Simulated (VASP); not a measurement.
# YTe (Fm-3m) in VASP: a series of runs

Runs on YTe. Level: r2SCAN. Tasks: single point.

All numbers are computed with VASP 6.6.1; they aren't measurements. Logs are shortened: lines on timing, memory, paths and dates and some standing lists are left out, and cuts for length are marked.

## Step 1: The cell of the first run

The structure is cubic, space group Fm-3m (No. 225). Conventional cell: a = 5.607 Å, b = 5.607 Å, c = 5.607 Å, α = 90.00°, β = 90.00°, γ = 90.00°. Y (site symmetry m-3m) has 6 Te at 2.80 Å within 3.7 Å. Te (site symmetry m-3m) has 6 Y at 2.80 Å within 3.7 Å.

## Step 2: Single point, r2SCAN (strain -0.080 along x and y, -0.080 along z)

POSCAR

```
YTe
1.0
    0.0000000000      2.8037000000      2.8037000000
    2.8037000000      0.0000000000      2.8037000000
    2.8037000000      2.8037000000      0.0000000000
Y Te
1 1
Direct
    0.0000000000      0.0000000000      0.0000000000
    0.5000000000      0.5000000000      0.5000000000
```

INCAR.step1

```
SYSTEM = YTe
PREC = Accurate
ENCUT = 520
ISMEAR = 0
SIGMA = 0.15
LREAL = .False.
LASPH = .True.
NELM = 100
NBANDS = 16
GGA = PE
ALGO = Normal
EDIFF = 1E-4
LWAVE = .True.
LCHARG = .False.
```

INCAR.step2

```
SYSTEM = YTe
PREC = Accurate
ENCUT = 520
EDIFF = 1E-6
ISMEAR = 0
SIGMA = 0.15
LREAL = .False.
LASPH = .True.
NELM = 100
ALGO = Normal
ISIF = 2
LWAVE = .False.
LCHARG = .False.
METAGGA = R2SCAN
LMIXTAU = .True.
NBANDS = 16
ISTART = 1
```

KPOINTS

```
regular mesh
0
Gamma
  14 14 14
  0 0 0
```

Potentials or basis: VASP PAW PBE potentials, release 64 (Y_sv, Te).

Command:

```bash
$ cat potpaw_PBE.64/Y_sv/POTCAR potpaw_PBE.64/Te/POTCAR > POTCAR
$ cp INCAR.step1 INCAR
$ mpirun -np 1 vasp_std > vasp.out
$ cp INCAR.step2 INCAR
$ mpirun -np 1 vasp_std > vasp.out
```

OUTCAR:

```text
SYSTEM = YTe
   PREC = Accurate
   ENCUT = 520
   EDIFF = 1E-6
   ISMEAR = 0
   LREAL = .False.
   LASPH = .True.
   NELM = 100
   ISIF = 2
   METAGGA = R2SCAN
   ISTART = 1

 ion  position               nearest neighbor table
   1  0.000  0.000  0.000-   2 2.80   2 2.80   2 2.80   2 2.80   2 2.80   2 2.80
   2  0.500  0.500  0.500-   1 2.80   1 2.80   1 2.80   1 2.80   1 2.80   1 2.80

  LATTYP: Found a face centered cubic cell.
 ALAT       =     5.6074000000

  Lattice vectors:

 A1 = (   0.0000000000,   2.8037000000,   2.8037000000)
 A2 = (   2.8037000000,   0.0000000000,   2.8037000000)
 A3 = (   2.8037000000,   2.8037000000,   0.0000000000)

Analysis of symmetry for initial positions (statically):
=====================================================================
 Subroutine PRICEL returns:
 Original cell was already a primitive cell.

 Routine SETGRP: Setting up the symmetry group for a
 face centered cubic supercell.

 Subroutine GETGRP returns: Found 48 space group operations
 (whereof 48 operations were pure point group operations)
 out of a pool of 48 trial point group operations.

The static configuration has the point symmetry O_h .

Analysis of symmetry for dynamics (positions and initial velocities):
=====================================================================
 Subroutine PRICEL returns:
 Original cell was already a primitive cell.

 Routine SETGRP: Setting up the symmetry group for a
 face centered cubic supercell.

 Subroutine GETGRP returns: Found 48 space group operations
 (whereof 48 operations were pure point group operations)
 out of a pool of 48 trial point group operations.

The dynamic configuration has the point symmetry O_h .

 Subroutine INISYM returns: Found 48 space group operations
 (whereof 48 operations are pure point group operations),
 and found     1 'primitive' translations

----------------------------------------------------------------------------------------

                                     Primitive cell

  volume of cell :      44.0783

  direct lattice vectors                    reciprocal lattice vectors
     0.000000000  2.803700000  2.803700000    -0.178335771  0.178335771  0.178335771
     2.803700000  0.000000000  2.803700000     0.178335771 -0.178335771  0.178335771
     2.803700000  2.803700000  0.000000000     0.178335771  0.178335771 -0.178335771

  length of vectors
     3.965030565  3.965030565  3.965030565     0.308886615  0.308886615  0.308886615

  position of ions in fractional coordinates (direct lattice)
     0.000000000  0.000000000  0.000000000
     0.500000000  0.500000000  0.500000000

  ion indices of the primitive-cell ions
   primitive index   ion index
                 1           1
                 2           2

----------------------------------------------------------------------------------------

 KPOINTS: regular mesh

Automatic generation of k-mesh.
 Grid dimensions read from file:
 generate k-points for:   14   14   14

 Generating k-lattice:

  Cartesian coordinates                     Fractional coordinates (reciprocal lattice)
    -0.012738269  0.012738269  0.012738269     0.071428571  0.000000000  0.000000000
     0.012738269 -0.012738269  0.012738269     0.000000000  0.071428571  0.000000000
     0.012738269  0.012738269 -0.012738269     0.000000000  0.000000000  0.071428571

  Length of vectors
     0.022063330  0.022063330  0.022063330

  Shift w.r.t. Gamma in fractional coordinates (k-lattice)
     0.000000000  0.000000000  0.000000000

 Subroutine IBZKPT returns following result:
 ===========================================

 Found    104 irreducible k-points:

 Following reciprocal coordinates:
            Coordinates               Weight
  0.000000  0.000000  0.000000      1.000000
  0.071429  0.000000  0.000000      8.000000
  0.142857  0.000000  0.000000      8.000000
  0.214286  0.000000  0.000000      8.000000
  0.285714  0.000000  0.000000      8.000000
  0.357143  0.000000  0.000000      8.000000
[... 16 lines left out ...]
  0.214286  0.142857  0.000000     24.000000
  0.285714  0.142857  0.000000     24.000000
 [... further k-points ...]
   k-points           NKPTS =    104   k-points in BZ     NKDIM =    104   number of bands    NBANDS=     16
   number of dos      NEDOS =    301   number of ions     NIONS =      2
   total plane-waves  NPLWV =  27000
   dimension x,y,z NGX =    30 NGY =   30 NGZ =   30
   dimension x,y,z NGXF=    60 NGYF=   60 NGZF=   60
   ions per type =               1   1
   NGX,Y,Z   is equivalent  to a cutoff of  12.58, 12.58, 12.58 a.u.
   NGXF,Y,Z  is equivalent  to a cutoff of  25.16, 25.16, 25.16 a.u.
 SYSTEM =  YTe
   PREC   = accura    normal or accurate (medium, high low for compatibility)
   ISTART =      1    job   : 0-new  1-cont  2-samecut
   ICHARG =      0    charge: 1-file 2-atom 10-const
   ISPIN  =      1    spin polarized calculation?
   LNONCOLLINEAR =      F non collinear calculations
   LSORBIT =      F    spin-orbit coupling
   LASPH  =      T    aspherical Exc in radial PAW
   ENCUT  =  520.0 eV  38.22 Ry    6.18 a.u.   7.37  7.37  7.37*2*pi/ulx,y,z
   NELM   =    100;   NELMIN=  2; NELMDL=  0     # of ELM steps
   EDIFF  = 0.1E-05   stopping-criterion for ELM
   LREAL  =      F    real-space projection
[... 7 lines left out ...]
   TEBEG  =    0.0;   TEEND  =   0.0 temperature during run
   PSTRESS=    0.0 pullay stress
   NELECT =      17.0000    total number of electrons
   NUPDOWN=      -1.0000    fix difference up-down
   EMIN   =  10.00;   EMAX   =-10.00  energy-range for DOS
   EFERMI =   0.00;   METHOD = LEGACY
   ISMEAR =     0;   SIGMA  =   0.15  broadening in eV -4-tet -1-fermi 0-gaus
   EFERMI_NEDOS =   21; number of points for ismear=-14 and -15
   IALGO  =     38    algorithm
   IMIX   =      4    mixing-type and parameters
     AMIX     =   0.40;   BMIX     =  1.00
     AMIX_MAG =   1.60;   BMIX_MAG =  1.00
  volume/ion in A,a.u.               =      22.04       148.73
  Fermi-wavevector in a.u.,A,eV,Ry     =   1.191652  2.251897 19.320756  1.420035
  Thomas-Fermi vector in A             =   2.327709
   LORBIT       =      0    0 simple, 1 ext, 2 COOP (PROOUT), +10 PAW based schemes
   METAGGA = R2SCAN    functional components
   LHFCALC =     F    Hartree Fock is set to
   AEXX    =    0.0000 exact exchange contribution
   IVDW    =     0    specifies the selected vdW correction
   LEPSILON=     F    determine dielectric tensor
   LRPA    =     F    only Hartree local field effects (RPA)
 non-spin polarized calculation
 Gauss-broadening in eV      SIGMA  =   0.15
  energy-cutoff  :      520.00
  volume of cell :       44.08
 maximum number of plane-waves:      1243
 NGX is ok and might be reduce to    30
   NGX = 15   NGY = 15   NGZ = 15

 number of electron      16.9999999 magnetization

 Free energy of the ion-electron system (eV)
  ---------------------------------------------------
  ext. energy  EPLUGINS =         0.00000000
  ---------------------------------------------------
  free energy    TOTEN  =       -47.54339880 eV

  energy without entropy =      -47.53211099  energy(sigma->0) =      -47.53775490

 E-fermi :   9.5452     XC(G=0): -11.6490

 val. band max:        9.5416450767   @ k =   0.0714   0.0714   0.0000
 cond. band min:       9.5484242324   @ k =   0.3571   0.1429   0.0714
 fundamental gap:      0.0067791557
 Fermi energy:         9.5451735552

 k-point     1 :       0.0000    0.0000    0.0000
  band No.  band energies     occupation
      1     -35.1289      2.00000
      2     -14.5735      2.00000
      3     -14.5735      2.00000
      4     -14.5735      2.00000
      5      -5.3699      2.00000
      6       7.4529      2.00000
[... 8 lines left out ...]
     15      15.0761      0.00000
     16      22.6329      0.00000

 k-point     2 :       0.0714    0.0000    0.0000
  band No.  band energies     occupation
      1     -35.1275      2.00000
      2     -14.5984      2.00000
      3     -14.5738      2.00000
      4     -14.5738      2.00000
      5      -5.2848      2.00000
      6       6.8919      2.00000
[... 8 lines left out ...]
     15      15.3404      0.00000
     16      21.5276      0.00000

 k-point     3 :       0.1429    0.0000    0.0000
  band No.  band energies     occupation
      1     -35.1233      2.00000
      2     -14.6670      2.00000
      3     -14.5744      2.00000
      4     -14.5744      2.00000
      5      -5.0395      2.00000
      6       5.8201      2.00000
[... 8 lines left out ...]
     15      16.0571      0.00000
     16      20.2039      0.00000

 k-point     4 :       0.2143    0.0000    0.0000
  band No.  band energies     occupation
      1     -35.1174      2.00000
      2     -14.7630      2.00000
      3     -14.5754      2.00000
      4     -14.5754      2.00000
      5      -4.6631      2.00000
      6       4.6761      2.00000
[... 8 lines left out ...]
     15      16.9699      0.00000
     16      19.5875      0.00000

 k-point     5 :       0.2857    0.0000    0.0000
  band No.  band energies     occupation
      1     -35.1108      2.00000
      2     -14.8655      2.00000
      3     -14.5764      2.00000
      4     -14.5764      2.00000
      5      -4.2026      2.00000
      6       3.6060      2.00000
[... 8 lines left out ...]
     15      18.1714      0.00000
     16      18.2974      0.00000

 k-point     6 :       0.3571    0.0000    0.0000
  band No.  band energies     occupation
      1     -35.1049      2.00000
      2     -14.9546      2.00000
      3     -14.5773      2.00000
      4     -14.5773      2.00000
      5      -3.7281      2.00000
      6       2.7005      2.00000
[... 8 lines left out ...]
     15      17.2089      0.00000
     16      17.2089      0.00000
[... 267 lines left out ...]
 k-point    21 :      -0.0714    0.0714    0.0000
  band No.  band energies     occupation
      1     -35.1251      2.00000
      2     -14.6312      2.00000
      3     -14.5859      2.00000
      4     -14.5689      2.00000
      5      -5.1483      2.00000
      6       6.1863      2.00000
[... 8 lines left out ...]
     15      15.7526      0.00000
     16      20.5439      0.00000

 k-point    22 :       0.1429    0.1429    0.0000
  band No.  band energies     occupation
      1     -35.1214      2.00000
      2     -14.6516      2.00000
      3     -14.5969      2.00000
      4     -14.5969      2.00000
      5      -4.9617      2.00000
      6       5.1224      2.00000
[... 8 lines left out ...]
     15      16.3419      0.00000
     16      20.2391      0.00000

 k-point    23 :       0.2143    0.1429    0.0000
  band No.  band energies     occupation
      1     -35.1169      2.00000
      2     -14.7114      2.00000
      3     -14.6066      2.00000
      4     -14.5988      2.00000
      5      -4.7225      2.00000
      6       4.4614      2.00000
[... 8 lines left out ...]
     15      17.0624      0.00000
     16      19.0214      0.00000

 k-point    24 :       0.2857    0.1429    0.0000
  band No.  band energies     occupation
      1     -35.1110      2.00000
      2     -14.7958      2.00000
      3     -14.6127      2.00000
      4     -14.5987      2.00000
      5      -4.3874      2.00000
      6       3.8130      2.00000
[... 8 lines left out ...]
     15      18.0123      0.00000
     16      18.5619      0.00000

 [... further k-points ...]
[... 5 lines left out ...]
  --------------------------------------------------------------------------------------
  -------------------------------------------------------------------------------------
  Total        9.4383800      9.4383800      9.4383800      0.0000000      0.0000000      0.0000000
  in kB      343.0705371    343.0705371    343.0705371      0.0000000      0.0000000      0.0000000
  external PRESSURE =     343.0705371 kB  Pullay stress =       0.0000000 kB

 VOLUME and BASIS-vectors are now :
 -----------------------------------------------------------------------------
  energy-cutoff  :      520.00
  volume of cell :       44.08
      direct lattice vectors                 reciprocal lattice vectors
     0.000000000  2.803700000  2.803700000    -0.178335771  0.178335771  0.178335771
     2.803700000  0.000000000  2.803700000     0.178335771 -0.178335771  0.178335771
     2.803700000  2.803700000  0.000000000     0.178335771  0.178335771 -0.178335771

 POSITION                                       TOTAL-FORCE (eV/Angst)
 -----------------------------------------------------------------------------------
      0.00000      0.00000      0.00000         0.000000      0.000000      0.000000
      2.80370      2.80370      2.80370        -0.000000     -0.000000     -0.000000
 -----------------------------------------------------------------------------------
    total drift:                               -0.000000      0.000000      0.000000

  FREE ENERGIE OF THE ION-ELECTRON SYSTEM (eV)
  ---------------------------------------------------
  free  energy   TOTEN  =       -47.5433988025 eV

  energy  without entropy=      -47.5321109949  energy(sigma->0) =      -47.53775490
```

Run time: 3 min. Hardware: 1 thread of AMD EPYC 9R45 (Zen 5), shared host; peak memory 0.22 GiB.

What came out:

```yaml
Free_energy: -47.5434 eV
Pressure: 34.3 GPa
Band_gap_on_the_k_mesh: zero (an odd number of electrons rules out a gap without spin polarisation)
```

Caveat: the cell differs from its parent crystal (strain -0.080 along x and y, -0.080 along z); the cell stands under pressure; the PAW data sets were made with another functional, which shifts forces and pressure a little; spin-orbit coupling is left out, which moves the levels of the heavy elements; an odd number of electrons without spin polarisation forces a metal; a magnetic or distorted state may lie lower.

## Step 3: Single point, r2SCAN (strain +0.080 along x and y, +0.080 along z)

POSCAR

```
YTe
1.0
    0.0000000000      3.2913000000      3.2913000000
    3.2913000000      0.0000000000      3.2913000000
    3.2913000000      3.2913000000      0.0000000000
Y Te
1 1
Direct
    0.0000000000      0.0000000000      0.0000000000
    0.5000000000      0.5000000000      0.5000000000
```

INCAR.step1

```
SYSTEM = YTe
  ALGO = Normal
  EDIFF = 1E-4
  ENCUT = 520
  GGA = PE
  ISMEAR = 0
  LASPH = .True.
  LCHARG = .False.
  LREAL = .False.
  LWAVE = .True.
  NBANDS = 16
  NELM = 100
  PREC = Accurate
  SIGMA = 0.15
```

INCAR.step2

```
SYSTEM = YTe
  ALGO = Normal
  EDIFF = 1E-6
  ENCUT = 520
  ISIF = 2
  ISMEAR = 0
  ISTART = 1
  LASPH = .True.
  LCHARG = .False.
  LMIXTAU = .True.
  LREAL = .False.
  LWAVE = .False.
  METAGGA = R2SCAN
  NBANDS = 16
  NELM = 100
  PREC = Accurate
  SIGMA = 0.15
```

KPOINTS

```
k-points
0
Gamma
  14 14 14
  0 0 0
```

Potentials or basis: VASP PAW PBE potentials, release 64 (Y_sv, Te).

Command:

```bash
$ cat potpaw_PBE.64/Y_sv/POTCAR potpaw_PBE.64/Te/POTCAR > POTCAR
$ cp INCAR.step1 INCAR
$ mpirun -np 1 vasp_std > vasp.out
$ cp INCAR.step2 INCAR
$ mpirun -np 1 vasp_std > vasp.out
```

OUTCAR:

```text
SYSTEM = YTe
   EDIFF = 1E-6
   ENCUT = 520
   ISIF = 2
   ISMEAR = 0
   ISTART = 1
   LASPH = .True.
   LREAL = .False.
   METAGGA = R2SCAN
   NELM = 100
   PREC = Accurate

 ion  position               nearest neighbor table
   1  0.000  0.000  0.000-   2 3.29   2 3.29   2 3.29   2 3.29   2 3.29   2 3.29
   2  0.500  0.500  0.500-   1 3.29   1 3.29   1 3.29   1 3.29   1 3.29   1 3.29

  LATTYP: Found a face centered cubic cell.
 ALAT       =     6.5826000000

  Lattice vectors:

 A1 = (   0.0000000000,   3.2913000000,   3.2913000000)
 A2 = (   3.2913000000,   0.0000000000,   3.2913000000)
 A3 = (   3.2913000000,   3.2913000000,   0.0000000000)
[... 626 lines left out ...]
      6       0.6197      2.00000
[... 8 lines left out ...]
     15      10.2732      0.00000
     16      11.4457      0.00000

 [... further k-points ...]
[... 5 lines left out ...]
  --------------------------------------------------------------------------------------
  -------------------------------------------------------------------------------------
  Total       -3.7416104     -3.7416104     -3.7416104      0.0000000      0.0000000      0.0000000
  in kB      -84.0691664    -84.0691664    -84.0691664      0.0000000      0.0000000      0.0000000
  external PRESSURE =     -84.0691664 kB  Pullay stress =       0.0000000 kB

 VOLUME and BASIS-vectors are now :
 -----------------------------------------------------------------------------
  energy-cutoff  :      520.00
  volume of cell :       71.31
      direct lattice vectors                 reciprocal lattice vectors
     0.000000000  3.291300000  3.291300000    -0.151915656  0.151915656  0.151915656
     3.291300000  0.000000000  3.291300000     0.151915656 -0.151915656  0.151915656
     3.291300000  3.291300000  0.000000000     0.151915656  0.151915656 -0.151915656

 POSITION                                       TOTAL-FORCE (eV/Angst)
 -----------------------------------------------------------------------------------
      0.00000      0.00000      0.00000         0.000000     -0.000000      0.000000
      3.29130      3.29130      3.29130        -0.000000      0.000000     -0.000000
 -----------------------------------------------------------------------------------
    total drift:                                0.000000      0.000000      0.000000

  FREE ENERGIE OF THE ION-ELECTRON SYSTEM (eV)
  ---------------------------------------------------
  free  energy   TOTEN  =       -48.3654210754 eV

  energy  without entropy=      -48.3474504179  energy(sigma->0) =      -48.35643575
```

OUTCAR.step1:

```text
SYSTEM = YTe
   EDIFF = 1E-4
   ENCUT = 520
   GGA = PE
   ISMEAR = 0
   LASPH = .True.
   LREAL = .False.
[... 676 lines left out ...]
      0.00000      0.00000      0.00000        -0.000000      0.000000      0.000000
      3.29130      3.29130      3.29130         0.000000      0.000000     -0.000000
 -----------------------------------------------------------------------------------
    total drift:                                0.000000      0.000000      0.000000

  FREE ENERGIE OF THE ION-ELECTRON SYSTEM (eV)
  ---------------------------------------------------
  free  energy   TOTEN  =       -11.8496468785 eV

  energy  without entropy=      -11.8303773904  energy(sigma->0) =      -11.84001213
```

OSZICAR.step1:

```text
N       E                     dE             d eps       ncg     rms          rms(c)
DAV:   1     0.541861392354E+02    0.54186E+02   -0.72314E+03  3328   0.904E+02
DAV:   2    -0.926257992663E+01   -0.63449E+02   -0.60438E+02  4512   0.184E+02
DAV:   3    -0.124530523605E+02   -0.31905E+01   -0.31687E+01  4816   0.312E+01
DAV:   4    -0.125594755454E+02   -0.10642E+00   -0.10635E+00  4552   0.557E+00
DAV:   5    -0.125605255466E+02   -0.10500E-02   -0.10499E-02  4832   0.541E-01    0.145E+01
DAV:   6    -0.119303380491E+02    0.63019E+00   -0.88664E-01  3728   0.455E+00    0.114E+01
DAV:   7    -0.118570353209E+02    0.73303E-01   -0.42154E-01  4616   0.319E+00    0.458E+00
DAV:   8    -0.118515286687E+02    0.55067E-02   -0.77277E-02  3720   0.146E+00    0.315E-01
DAV:   9    -0.118496341926E+02    0.18945E-02   -0.54728E-03  4112   0.425E-01    0.183E-01
DAV:  10    -0.118496468785E+02   -0.12686E-04   -0.46362E-04  4320   0.122E-01
   1 F= -.11849647E+02 E0= -.11840012E+02  d E =-.192695E-01
```

Wall time 5.1 min (1 thread of AMD EPYC 9R45 (Zen 5), shared host); peak memory 0.3 GiB.

Results:

| Item | Value |
| --- | --- |
| Free energy | -48.3654 eV |
| Pressure | -8.4 GPa |
| Band gap on the k mesh | zero (an odd number of electrons rules out a gap without spin polarisation) |

Caveat: the cell differs from its parent crystal (strain +0.080 along x and y, +0.080 along z); the cell stands under tension; the PAW data sets were made with another functional, which shifts forces and pressure a little; spin-orbit coupling is left out, which moves the levels of the heavy elements; an odd number of electrons without spin polarisation forces a metal; a magnetic or distorted state may lie lower.
